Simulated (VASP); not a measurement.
# What goes wrong when the gap of CsI is computed with a bad input, part 2 of 2

Aim: see how common mistakes in a band-structure run show up, on CsI. The starting structure is a measured crystal structure from the Crystallography Open Database. Cell and atoms stay as given unless a step says otherwise.

VASP 6.6.1.

Results so far: reference 3.537 eV; one electron missing no gap to read; a wide metal-type smearing 3.554 eV.

## 5. Bands with no empty bands

Level of this step: LDA; plane waves and PAW (Cs_sv, I) (VASP).

A slip made on purpose: no empty bands. Against step 2 the input has NBANDS = 8 and no band path (also changed: NELM).

Contents of INCAR:

```
SYSTEM = CsI
PREC = Accurate
ENCUT = 350
EDIFF = 1E-06
NELM = 60
ISMEAR = 0
SIGMA = 0.03
LREAL = .FALSE.
ALGO = Normal
GGA = CA
NBANDS = 8
LORBIT = 11
LWAVE = .FALSE.
LCHARG = .FALSE.
KPAR = 4
```

Contents of POSCAR:

```
CsI
1.0
    4.5667000000      0.0000000000      0.0000000000
    0.0000000000      4.5667000000      0.0000000000
    0.0000000000      0.0000000000      4.5667000000
Cs I
1 1
Direct
    0.0000000000      0.0000000000      0.0000000000
    0.5000000000      0.5000000000      0.5000000000
```

Contents of KPOINTS:

```
Automatic mesh
0
Gamma
6 6 6
0 0 0
```

Potentials, in the order of the species: Cs_sv and I (LDA family, release 64).

Started as:

```console
mpirun -np 4 vasp_std
```

Output:

```text
[... set-up lines as in an earlier step ...]
 entering main loop
       N       E                     dE             d eps       ncg     rms          rms(c)
DAV:   1     0.933106418641E+02    0.93311E+02   -0.51447E+03   320   0.122E+03
DAV:   2    -0.168402768981E+01   -0.94995E+02   -0.94995E+02   584   0.205E+02
DAV:   3    -0.623936482577E+01   -0.45553E+01   -0.45553E+01   328   0.616E+01
DAV:   4    -0.629086674100E+01   -0.51502E-01   -0.51502E-01   320   0.798E+00
[...]
DAV:  10    -0.614229171217E+01   -0.31346E-04   -0.62658E-05   320   0.779E-02    0.171E-02
DAV:  11    -0.614228844030E+01    0.32719E-05   -0.19989E-05   320   0.283E-02    0.251E-03
DAV:  12    -0.614228861716E+01   -0.17686E-06   -0.83703E-07   160   0.956E-03
 -----------------------------------------------------------------------------
|                                                                             |
|           W    W    AA    RRRRR   N    N  II  N    N   GGGG   !!!           |
|           W    W   A  A   R    R  NN   N  II  NN   N  G    G  !!!           |
|           W    W  A    A  R    R  N N  N  II  N N  N  G       !!!           |
|           W WW W  AAAAAA  RRRRR   N  N N  II  N  N N  G  GGG   !            |
|           WW  WW  A    A  R   R   N   NN  II  N   NN  G    G                |
|           W    W  A    A  R    R  N    N  II  N    N   GGGG   !!!           |
|                                                                             |
|     Your highest band is occupied at some k-points! Unless you are          |
|     performing a calculation for an insulator or semiconductor, without     |
|     unoccupied bands, you have included TOO FEW BANDS!! Please increase     |
|     the parameter NBANDS in file INCAR to ensure that the highest band      |
|     is unoccupied at all k-points. It is always recommended to include      |
|     a few unoccupied bands to accelerate the convergence of                 |
|     molecular-dynamics runs (even for insulators or semiconductors),        |
|     since the presence of unoccupied bands improves wavefunction            |
|     prediction and helps to suppress 'band-crossings'.                      |
|                                                                             |
 -----------------------------------------------------------------------------

   1 F= -.61422886E+01 E0= -.61422886E+01  d E =-.111975E-11
```

Run time: 4 s. Hardware: 4 MPI ranks of AMD EPYC 7R43, shared host; peak memory 0.41 GiB; 13 s of CPU time.

From OUTCAR (step 5):

```text
  Total       -0.8133499     -0.8133499     -0.8133499     -0.0000000     -0.0000000      0.0000000
  in kB      -13.6829759    -13.6829759    -13.6829759     -0.0000000     -0.0000000      0.0000000
  external PRESSURE =     -13.6829759 kB  Pullay stress =       0.0000000 kB

  FREE ENERGIE OF THE ION-ELECTRON SYSTEM (eV)
  ---------------------------------------------------
  free  energy   TOTEN  =        -6.1422886172 eV

  energy  without entropy=       -6.1422886172  energy(sigma->0) =       -6.14228862

[... 2 parts as in an earlier step ...]

[... 2 further parts left out ...]
[key lines of the parts left out:]
E-fermi :   0.7865
```

The run converges, yet it holds no empty band, so no gap can be read from it.

## 6. Bands with a cutoff far too low

A slip made on purpose: a cutoff far too low. Against step 2 the input has ENCUT = 100 (also changed: NELM).

Changes to INCAR since step 5:

```diff
@@ -2,3 +2,3 @@
 PREC = Accurate
-ENCUT = 350
+ENCUT = 100
 EDIFF = 1E-06
@@ -10,3 +10,3 @@
 GGA = CA
-NBANDS = 8
+NBANDS = 20
 LORBIT = 11
```

POSCAR is that of step 5.

KPOINTS is that of step 5.

Contents of KPOINTS_OPT:

```
Line mode
10
Line-mode
Reciprocal
  0.00000000   0.00000000   0.00000000 GAMMA
  0.00000000   0.50000000   0.00000000 X

  0.00000000   0.50000000   0.00000000 X
  0.50000000   0.50000000   0.00000000 M

  0.50000000   0.50000000   0.00000000 M
  0.00000000   0.00000000   0.00000000 GAMMA

  0.00000000   0.00000000   0.00000000 GAMMA
  0.50000000   0.50000000   0.50000000 R

  0.50000000   0.50000000   0.50000000 R
  0.00000000   0.50000000   0.00000000 X

  0.50000000   0.50000000   0.00000000 M
  0.50000000   0.50000000   0.50000000 R
```

Started as:

```console
mpirun -np 4 vasp_std
```

Output:

```text
[... set-up lines as in an earlier step ...]
 entering main loop
       N       E                     dE             d eps       ncg     rms          rms(c)
DAV:   1     0.232550308538E+02    0.23255E+02   -0.20168E+03   880   0.180E+02
DAV:   2    -0.580603320321E+01   -0.29061E+02   -0.28394E+02  1080   0.659E+01
DAV:   3    -0.661219528725E+01   -0.80616E+00   -0.80447E+00   948   0.106E+01
DAV:   4    -0.661448157435E+01   -0.22863E-02   -0.22862E-02   940   0.597E-01
[...]
DAV:   9    -0.635208714520E+01   -0.43315E-04   -0.62240E-04   928   0.100E-01    0.134E-01
DAV:  10    -0.635209341273E+01   -0.62675E-05   -0.42195E-05   896   0.273E-02    0.449E-02
DAV:  11    -0.635209390719E+01   -0.49446E-06   -0.89615E-06   908   0.113E-02
   1 F= -.63520939E+01 E0= -.63520939E+01  d E =-.582332E-21
 Start KPOINTS_OPT (optional k-point list driver)
k-point batch [1-20\60]
       N       E                     dE             ncg
DAV:   1    -0.134294618009E+04   -0.37644E+04      888
DAV:   2    -0.193638990465E+04   -0.59344E+03     1040
DAV:   3    -0.195331513847E+04   -0.16925E+02      940
DAV:   4    -0.195336135312E+04   -0.46215E-01      912
DAV:   5    -0.195336148678E+04   -0.13366E-03      920
DAV:   6    -0.195336148729E+04   -0.50774E-06      812
[...]
k-point batch [41-60\60]
       N       E                     dE             ncg
DAV:   1    -0.140017826310E+04   -0.55767E+04      824
DAV:   2    -0.199465819917E+04   -0.59448E+03     1116
DAV:   3    -0.201213043411E+04   -0.17472E+02      952
DAV:   4    -0.201218021551E+04   -0.49781E-01      948
DAV:   5    -0.201218036522E+04   -0.14972E-03      972
DAV:   6    -0.201218036582E+04   -0.59630E-06      884
```

Wall time 3.4 s (4 MPI ranks); peak memory 0.31 GiB; 10 s of CPU time.

From OUTCAR (step 6):

```text
  Total       -8.5929417     -8.5929417     -8.5929417      0.0000000      0.0000000     -0.0000000
  in kB     -144.5589556   -144.5589556   -144.5589556      0.0000000      0.0000000     -0.0000000
  external PRESSURE =    -144.5589556 kB  Pullay stress =       0.0000000 kB

 POSITION                                       TOTAL-FORCE (eV/Angst)
 -----------------------------------------------------------------------------------
      0.00000      0.00000      0.00000         0.000000      0.000000      0.000000
      2.28335      2.28335      2.28335         0.000000      0.000000      0.000000
 -----------------------------------------------------------------------------------
    total drift:                                0.000000      0.000000      0.000000

  FREE ENERGIE OF THE ION-ELECTRON SYSTEM (eV)
  ---------------------------------------------------
  free  energy   TOTEN  =        -6.3520939072 eV

  energy  without entropy=       -6.3520939072  energy(sigma->0) =       -6.35209391

[... 1 part as in an earlier step ...]

[... 2 further parts left out ...]
[key lines of the parts left out:]
E-fermi :   0.9065
```

With a cutoff far too low the gap is 3.441 eV, -0.096 eV from the reference.

## 7. All runs side by side

| run | gap (eV) | change (eV) | core minutes |
| --- | --- | --- | --- |
| reference | 3.537 | - | 0.813 |
| one electron missing | none | - | 0.667 |
| a wide metal-type smearing | 3.554 | 0.016 | 1.13 |
| no empty bands | - | - | 0.267 |
| a cutoff far too low | 3.441 | -0.096 | 0.227 |

Core minutes are wall time times ranks of the run shown, on a shared host.

## 8. Results

* reference gap: 3.537 eV
* gap with one electron missing: none to read from the occupations
* gap with a wide metal-type smearing: 3.554 eV
* gap with a cutoff far too low: 3.441 eV
* run with no empty bands: converged

The run without empty bands converged, and still can't show a gap. Finished, but with signs in the output that stand out against the reference: one electron missing, with no gap to read, since by its occupations the run counts as a metal (its levels may still leave one) (signs: a warning on the charge density and a stress of up to 11.7 GPa); a wide metal-type smearing, with the gap changed by +0.02 eV (signs: a large entropy term in the energy); a cutoff far too low, with the gap changed by -0.10 eV (signs: a stress of up to 14.5 GPa). Further runs on this material are not shown.

[Lines on the potential files, build, host, timing and source positions are cut from VASP's logs without a mark.]

[Logs are printed without paths, hosts, clocks, repeated set-up lines and the standing remarks that a program may print on its own settings, such as how far it seeks lower states.]

[Hosts, paths, dates, database ids (printed as entryN), source tags and the programs' standing remarks are cut or masked in the printed files.]
